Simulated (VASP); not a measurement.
# Sr2Ir (Fm-3m) in VASP: notebook

Sr2Ir is run at these levels: PBEsol; tasks: single point, relaxation of cell and atoms.

Everything below comes from runs of VASP 6.6.1. Logs are shortened: lines on timing, memory, paths and dates and some standing lists are left out, and cuts for length are marked.

## 1. The cell of the first run

The structure is cubic, space group Fm-3m (No. 225). Conventional cell: a = 6.515 Å, b = 6.515 Å, c = 6.515 Å, α = 90.00°, β = 90.00°, γ = 90.00°. Sr (site symmetry -43m) has 4 Ir at 2.82 Å and 6 Sr at 3.26 Å within 3.7 Å. Ir (site symmetry m-3m) has 8 Sr at 2.82 Å within 3.7 Å.

## 2. Single point, PBEsol

INCAR

```
PREC = Accurate
ENCUT = 520
EDIFF = 1E-6
ISMEAR = 1
SIGMA = 0.1
LREAL = False
LASPH = True
NELM = 100
ALGO = Normal
ISIF = 2
LWAVE = False
LCHARG = False
GGA = PS
NBANDS = 22
```

KPOINTS

```
Automatic mesh
0
Gamma
  7 7 7
```

POSCAR

```
Sr2Ir
1.0
    0.0000000000      3.2575513978      3.2575513978
    3.2575513978      0.0000000000      3.2575513978
    3.2575513978      3.2575513978      0.0000000000
Sr Ir
2 1
Direct
    0.7500000000      0.7500000000      0.7500000000
    0.2500000000      0.2500000000      0.2500000000
    0.0000000000      0.0000000000      0.0000000000
```

Potentials or basis: VASP PAW PBE potentials, release 64 (Sr_sv, Ir).

Started as:

```
> cat potpaw_PBE.64/Sr_sv/POTCAR potpaw_PBE.64/Ir/POTCAR > POTCAR
> mpirun -np 1 vasp_std > vasp.out
```

OUTCAR:

```text
PREC = Accurate
   ENCUT = 520
   EDIFF = 1E-6
   ISMEAR = 1
   LREAL = False
   LASPH = True
   NELM = 100
   ISIF = 2
   GGA = PS

 ion  position               nearest neighbor table
   1  0.750  0.750  0.750-   3 2.82   3 2.82   3 2.82   3 2.82   2 3.26   2 3.26   2 3.26   2 3.26
                             2 3.26   2 3.26
   2  0.250  0.250  0.250-   3 2.82   3 2.82   3 2.82   3 2.82   1 3.26   1 3.26   1 3.26   1 3.26
                             1 3.26   1 3.26
   3  0.000  0.000  0.000-   1 2.82   1 2.82   1 2.82   1 2.82   2 2.82   2 2.82   2 2.82   2 2.82

  LATTYP: Found a face centered cubic cell.
 ALAT       =     6.5151027956

  Lattice vectors:

 A1 = (   0.0000000000,   3.2575513978,   3.2575513978)
 A2 = (   3.2575513978,   0.0000000000,   3.2575513978)
 A3 = (   3.2575513978,   3.2575513978,   0.0000000000)

Analysis of symmetry for initial positions (statically):
=====================================================================
 Subroutine PRICEL returns:
 Original cell was already a primitive cell.

 Routine SETGRP: Setting up the symmetry group for a
 face centered cubic supercell.

 Subroutine GETGRP returns: Found 48 space group operations
 (whereof 48 operations were pure point group operations)
 out of a pool of 48 trial point group operations.

The static configuration has the point symmetry O_h .

Analysis of symmetry for dynamics (positions and initial velocities):
=====================================================================
 Subroutine PRICEL returns:
 Original cell was already a primitive cell.

 Routine SETGRP: Setting up the symmetry group for a
 face centered cubic supercell.

 Subroutine GETGRP returns: Found 48 space group operations
 (whereof 48 operations were pure point group operations)
 out of a pool of 48 trial point group operations.

The dynamic configuration has the point symmetry O_h .

 Subroutine INISYM returns: Found 48 space group operations
 (whereof 48 operations are pure point group operations),
 and found     1 'primitive' translations

----------------------------------------------------------------------------------------

                                     Primitive cell

  volume of cell :      69.1359

  direct lattice vectors                    reciprocal lattice vectors
     0.000000000  3.257551398  3.257551398    -0.153489520  0.153489520  0.153489520
     3.257551398  0.000000000  3.257551398     0.153489520 -0.153489520  0.153489520
     3.257551398  3.257551398  0.000000000     0.153489520  0.153489520 -0.153489520

  length of vectors
     4.606873367  4.606873367  4.606873367     0.265851647  0.265851647  0.265851647

  position of ions in fractional coordinates (direct lattice)
     0.750000000  0.750000000  0.750000000
     0.250000000  0.250000000  0.250000000
     0.000000000  0.000000000  0.000000000

  ion indices of the primitive-cell ions
   primitive index   ion index
                 1           1
                 2           2
                 3           3

----------------------------------------------------------------------------------------

 KPOINTS: Automatic mesh

Automatic generation of k-mesh.
 Grid dimensions read from file:
 generate k-points for:    7    7    7

 Generating k-lattice:

  Cartesian coordinates                     Fractional coordinates (reciprocal lattice)
    -0.021927074  0.021927074  0.021927074     0.142857143  0.000000000  0.000000000
     0.021927074 -0.021927074  0.021927074     0.000000000  0.142857143  0.000000000
     0.021927074  0.021927074 -0.021927074     0.000000000  0.000000000  0.142857143

  Length of vectors
     0.037978807  0.037978807  0.037978807

  Shift w.r.t. Gamma in fractional coordinates (k-lattice)
     0.000000000  0.000000000  0.000000000

 Subroutine IBZKPT returns following result:
 ===========================================

 Found     20 irreducible k-points:

 Following reciprocal coordinates:
            Coordinates               Weight
  0.000000  0.000000  0.000000      1.000000
  0.142857  0.000000  0.000000      8.000000
  0.285714  0.000000  0.000000      8.000000
  0.428571  0.000000  0.000000      8.000000
  0.142857  0.142857  0.000000      6.000000
  0.285714  0.142857  0.000000     24.000000
[... 12 lines left out ...]
 -0.428571  0.428571  0.142857     24.000000
 -0.285714  0.428571  0.142857     24.000000
   k-points           NKPTS =     20   k-points in BZ     NKDIM =     20   number of bands    NBANDS=     22
   number of dos      NEDOS =    301   number of ions     NIONS =      3
   total plane-waves  NPLWV =  46656
   dimension x,y,z NGX =    36 NGY =   36 NGZ =   36
   dimension x,y,z NGXF=    72 NGYF=   72 NGZF=   72
   ions per type =               2   1
   NGX,Y,Z   is equivalent  to a cutoff of  12.99, 12.99, 12.99 a.u.
   NGXF,Y,Z  is equivalent  to a cutoff of  25.98, 25.98, 25.98 a.u.
 SYSTEM =  unknown system
   PREC   = accura    normal or accurate (medium, high low for compatibility)
   ISTART =      0    job   : 0-new  1-cont  2-samecut
   ICHARG =      2    charge: 1-file 2-atom 10-const
   ISPIN  =      1    spin polarized calculation?
   LNONCOLLINEAR =      F non collinear calculations
   LSORBIT =      F    spin-orbit coupling
   LASPH  =      T    aspherical Exc in radial PAW
   ENCUT  =  520.0 eV  38.22 Ry    6.18 a.u.   8.57  8.57  8.57*2*pi/ulx,y,z
   NELM   =    100;   NELMIN=  2; NELMDL= -5     # of ELM steps
   EDIFF  = 0.1E-05   stopping-criterion for ELM
   LREAL  =      F    real-space projection
   EDIFFG = 0.1E-04   stopping-criterion for IOM
   NSW    =      0    number of steps for IOM
   IBRION =     -1    ionic relax: 0-MD 1-quasi-New 2-CG
   NFREE  =      0    steps in history (QN), initial steepest desc. (CG)
   ISIF   =      2    stress and relaxation
   ISYM   =      2    0-nonsym 1-usesym 2-fastsym
   POTIM  = 0.5000    time-step for ionic-motion
   TEBEG  =    0.0;   TEEND  =   0.0 temperature during run
   PSTRESS=    0.0 pullay stress
   NELECT =      29.0000    total number of electrons
   NUPDOWN=      -1.0000    fix difference up-down
   EMIN   =  10.00;   EMAX   =-10.00  energy-range for DOS
   EFERMI =   0.00;   METHOD = LEGACY
   ISMEAR =     1;   SIGMA  =   0.10  broadening in eV -4-tet -1-fermi 0-gaus
   EFERMI_NEDOS =   21; number of points for ismear=-14 and -15
   IALGO  =     38    algorithm
   IMIX   =      4    mixing-type and parameters
     AMIX     =   0.40;   BMIX     =  1.00
     AMIX_MAG =   1.60;   BMIX_MAG =  1.00
  volume/ion in A,a.u.               =      23.05       155.52
  Fermi-wavevector in a.u.,A,eV,Ry     =   1.225480  2.315821 20.433246  1.501801
  Thomas-Fermi vector in A             =   2.360516
   LORBIT       =      0    0 simple, 1 ext, 2 COOP (PROOUT), +10 PAW based schemes
   GGA     = PS    functional components
   LHFCALC =     F    Hartree Fock is set to
   AEXX    =    0.0000 exact exchange contribution
   IVDW    =     0    specifies the selected vdW correction
   LEPSILON=     F    determine dielectric tensor
   LRPA    =     F    only Hartree local field effects (RPA)
 non-spin polarized calculation
 Methfessel and Paxton  Order N= 1 SIGMA  =   0.10
  energy-cutoff  :      520.00
  volume of cell :       69.14
 maximum number of plane-waves:      1877
 NGX is ok and might be reduce to    36
   NGX = 17   NGY = 17   NGZ = 17

 number of electron      29.0000000 magnetization

 Free energy of the ion-electron system (eV)
  ---------------------------------------------------
  ext. energy  EPLUGINS =         0.00000000
  ---------------------------------------------------
  free energy    TOTEN  =       -12.44830401 eV

  energy without entropy =      -12.44985537  energy(sigma->0) =      -12.44882113

 E-fermi :   4.7095     XC(G=0): -10.6722

 val. band max:        4.6298215350   @ k =  -0.4286   0.1429   0.0000
 cond. band min:       4.7416749925   @ k =  -0.4286   0.4286   0.1429
 fundamental gap:      0.1118534575
 Fermi energy:         4.7094612631

 k-point     1 :       0.0000    0.0000    0.0000
  band No.  band energies     occupation
      1     -29.9914      2.00000
      2     -29.5751      2.00000
      3     -12.5570      2.00000
      4     -12.5570      2.00000
      5     -12.5570      2.00000
      6     -11.5516      2.00000
[... 14 lines left out ...]
     21      13.4338      0.00000
     22      13.4338      0.00000

 k-point     2 :       0.1429    0.0000    0.0000
  band No.  band energies     occupation
      1     -29.9691      2.00000
      2     -29.5956      2.00000
      3     -12.5137      2.00000
      4     -12.5137      2.00000
      5     -12.5090      2.00000
      6     -11.6531      2.00000
[... 14 lines left out ...]
     21      11.9882      0.00000
     22      12.6466      0.00000

 k-point     3 :       0.2857    0.0000    0.0000
  band No.  band energies     occupation
      1     -29.9082      2.00000
      2     -29.6522      2.00000
      3     -12.3943      2.00000
      4     -12.3907      2.00000
      5     -12.3907      2.00000
      6     -11.8788      2.00000
[... 14 lines left out ...]
     21      11.2212      0.00000
     22      11.2212      0.00000

 k-point     4 :       0.4286    0.0000    0.0000
  band No.  band energies     occupation
      1     -29.8239      2.00000
      2     -29.7328      2.00000
      3     -12.2696      2.00000
      4     -12.2089      2.00000
      5     -12.2089      2.00000
      6     -12.0840      2.00000
[... 14 lines left out ...]
     21       9.9325      0.00000
     22       9.9325      0.00000

 k-point     5 :       0.1429    0.1429    0.0000
  band No.  band energies     occupation
      1     -29.9628      2.00000
      2     -29.6011      2.00000
      3     -12.5760      2.00000
      4     -12.5760      2.00000
      5     -12.3421      2.00000
      6     -11.8593      2.00000
[... 317 lines left out ...]
 k-point    18 :      -0.4286    0.2857    0.1429
  band No.  band energies     occupation
      1     -29.8092      2.00000
      2     -29.7425      2.00000
      3     -12.7154      2.00000
      4     -12.6180      2.00000
      5     -12.2143      2.00000
      6     -11.9903      2.00000
[... 14 lines left out ...]
     21       9.8370      0.00000
     22      10.5106      0.00000

 k-point    19 :      -0.4286    0.4286    0.1429
  band No.  band energies     occupation
      1     -29.8204      2.00000
      2     -29.7281      2.00000
      3     -12.8840      2.00000
      4     -12.7059      2.00000
      5     -12.4448      2.00000
      6     -11.7232      2.00000
[... 14 lines left out ...]
     21      10.0425      0.00000
     22      10.1013      0.00000

 k-point    20 :      -0.2857    0.4286    0.1429
  band No.  band energies     occupation
      1     -29.7816      2.00000
      2     -29.7669      2.00000
      3     -12.8733      2.00000
      4     -12.7198      2.00000
      5     -12.2363      2.00000
      6     -11.9570      2.00000
[... 14 lines left out ...]
     21      10.1172      0.00000
     22      10.7606      0.00000

------------------------ aborting loop because EDIFF is reached ----------------------------------------

  FORCE on cell =-STRESS in cart. coord.  units (eV):
  Direction    XX          YY          ZZ          XY          YZ          ZX
  --------------------------------------------------------------------------------------
  -------------------------------------------------------------------------------------
  Total        9.0040159      9.0040159      9.0040159      0.0000000      0.0000000     -0.0000000
  in kB      208.6618295    208.6618295    208.6618295      0.0000000      0.0000000     -0.0000000
  external PRESSURE =     208.6618295 kB  Pullay stress =       0.0000000 kB

 VOLUME and BASIS-vectors are now :
 -----------------------------------------------------------------------------
  energy-cutoff  :      520.00
  volume of cell :       69.14
      direct lattice vectors                 reciprocal lattice vectors
     0.000000000  3.257551398  3.257551398    -0.153489520  0.153489520  0.153489520
     3.257551398  0.000000000  3.257551398     0.153489520 -0.153489520  0.153489520
     3.257551398  3.257551398  0.000000000     0.153489520  0.153489520 -0.153489520

 POSITION                                       TOTAL-FORCE (eV/Angst)
 -----------------------------------------------------------------------------------
      4.88633      4.88633      4.88633        -0.000000     -0.000000     -0.000000
      1.62878      1.62878      1.62878         0.000000      0.000000      0.000000
      0.00000      0.00000      0.00000        -0.000000      0.000000     -0.000000
 -----------------------------------------------------------------------------------
    total drift:                                0.000000      0.000000      0.000000

  FREE ENERGIE OF THE ION-ELECTRON SYSTEM (eV)
  ---------------------------------------------------
  free  energy   TOTEN  =       -12.4483040116 eV

  energy  without entropy=      -12.4498553735  energy(sigma->0) =      -12.44882113
```

Wall time 27 s (1 thread of Intel Xeon Platinum 8259CL at 2.50GHz (Skylake/Cascade Lake), shared host); peak memory 0.21 GiB.

Results:

```yaml
Free_energy: -12.4483 eV
Pressure: 20.9 GPa
Band_gap_on_the_k_mesh: zero (an odd number of electrons rules out a gap without spin polarisation)
```

Caveat: the cell stands under pressure; the PAW data sets were made with another functional, which shifts forces and pressure a little; spin-orbit coupling is left out, which moves the levels of the heavy elements.

## 3. Single point, PBEsol

This run uses another cell than the first one, of 25.50 Å³/atom.

INCAR

```
  PREC = Accurate
  ENCUT = 520
  EDIFF = 1E-6
  ISMEAR = 1
  SIGMA = 0.1
  LREAL = F
  LASPH = T
  NELM = 80
  ALGO = Normal
  ISIF = 2
  LWAVE = F
  LCHARG = F
  GGA = PS
  NBANDS = 22
```

KPOINTS

```
regular mesh
0
Gamma
  7 7 7
```

POSCAR

```
Sr2Ir
1.0
    0.0000000000      3.3691601070      3.3691601070
    3.3691601070      0.0000000000      3.3691601070
    3.3691601070      3.3691601070      0.0000000000
Sr Ir
2 1
Direct
    0.7500000000      0.7500000000      0.7500000000
    0.2500000000      0.2500000000      0.2500000000
    0.0000000000      0.0000000000      0.0000000000
```

Potentials or basis: VASP PAW PBE potentials, release 64 (Sr_sv, Ir).

Started as:

```
> cat potpaw_PBE.64/Sr_sv/POTCAR potpaw_PBE.64/Ir/POTCAR > POTCAR
> mpirun -np 1 vasp_std > vasp.out
```

Run time: 28 s. Hardware: 1 thread of Intel Xeon Platinum 8259CL at 2.50GHz (Skylake/Cascade Lake), shared host; peak memory 0.22 GiB.

Results (log left out):

| Property | Result |
| --- | --- |
| Free energy | -13.1513 eV |
| Pressure | 10.5 GPa |
| Band gap on the k mesh | zero (an odd number of electrons rules out a gap without spin polarisation) |

Levels at points of the mesh, in eV from the Fermi level:
```tsv
k point	band 11	band 12	band 13	band 14	band 15	band 16	band 17	band 18	band 19	band 20
(0.00, 0.00, 0.00)	-2.32	-1.18	-1.18	-1.18	0.37	0.37	0.37	3.63	3.63	4.84
```

Caveat: the cell stands under pressure; the PAW data sets were made with another functional, which shifts forces and pressure a little; spin-orbit coupling is left out, which moves the levels of the heavy elements.

(Continued in part 2 of 2.)

The gap in the log of VASP goes by the Fermi energy; the results here count the filled bands.